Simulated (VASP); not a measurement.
A run of VASP 6.6.1 is set up as follows.

The input INCAR:

```
PREC = Accurate ; ENCUT = 520
EDIFF = 1E-6 ; ISMEAR = -1
SIGMA = 0.1 ; LREAL = Auto
LASPH = True ; NELM = 100
ALGO = Fast ; ISIF = 2
LWAVE = False ; LCHARG = False
GGA = PE ; NBANDS = 95
```

The input KPOINTS:

```
regular mesh
0
Gamma
  2 2 2
```

Contents of POSCAR:

```
Hf8Si7Se8
1.0
    7.2235880000      0.0000000000      0.0000000000
    0.0000000000      7.2235880000      0.0000000000
    0.0000000000      0.0000000000      8.2782720000
Hf Si Se
8 7 8
Direct
   -0.0075049961      0.2393197120      0.2630129815
    0.2491707722      0.0044364380      0.7490727533
   -0.0001402350      0.7537149129      0.2529531525
    0.2605442060      0.5073690526      0.7382485137
    0.4954273416      0.2506930074      0.2521883794
    0.7522074902      0.0018943495      0.7474648091
    0.4979692917      0.7476562894      0.2537965653
    0.7461491436      0.5000040146      0.7483079802
    0.0041101458      0.0006106384      0.0016084275
    0.1878084686      0.3120547573      0.0006306872
    0.2485678862      0.7510307897     -0.0015183120
    0.5011206342     -0.0012568546      0.0006304456
    0.7488317440      0.2512946475      0.0027794448
    0.4992560484      0.4957564025     -0.0003472947
    0.7500383466      0.7498248793      0.0006308080
    0.0010965465      0.2536857030      0.6250738077
    0.2492237929     -0.0015989284      0.3798273359
    0.0012417652      0.7484684896      0.6286183880
    0.2461784919      0.4987675100      0.3761876875
    0.5014629849      0.2506404020      0.6214340384
    0.7477249533     -0.0049486488      0.3818054058
    0.5048127053      0.7521389647      0.6194557270
    0.7513955669      0.4986221529      0.3726428656
```

Potentials or basis: VASP PAW PBE potentials, release 64 (Hf_pv, Si, Se).

Run with:

```sh
$ cat potpaw_PBE.64/Hf_pv/POTCAR potpaw_PBE.64/Si/POTCAR potpaw_PBE.64/Se/POTCAR > POTCAR
$ mpirun -np 1 vasp_std > vasp.out
```

(1) What does it give for the largest force?

(2) Estimate the pressure.

Answers

(1) 1.218 eV/Å.

(2) 0.9 GPa.

Caveat: the k mesh is coarse (spacing up to 0.43 Å⁻¹), so the values aren't converged.

The PBE single point behind this (23 atoms in its input) took 4.4 min (wall time) on one MPI rank of Intel Xeon 6975P-C (Granite Rapids). The host was shared, so the time is rough.
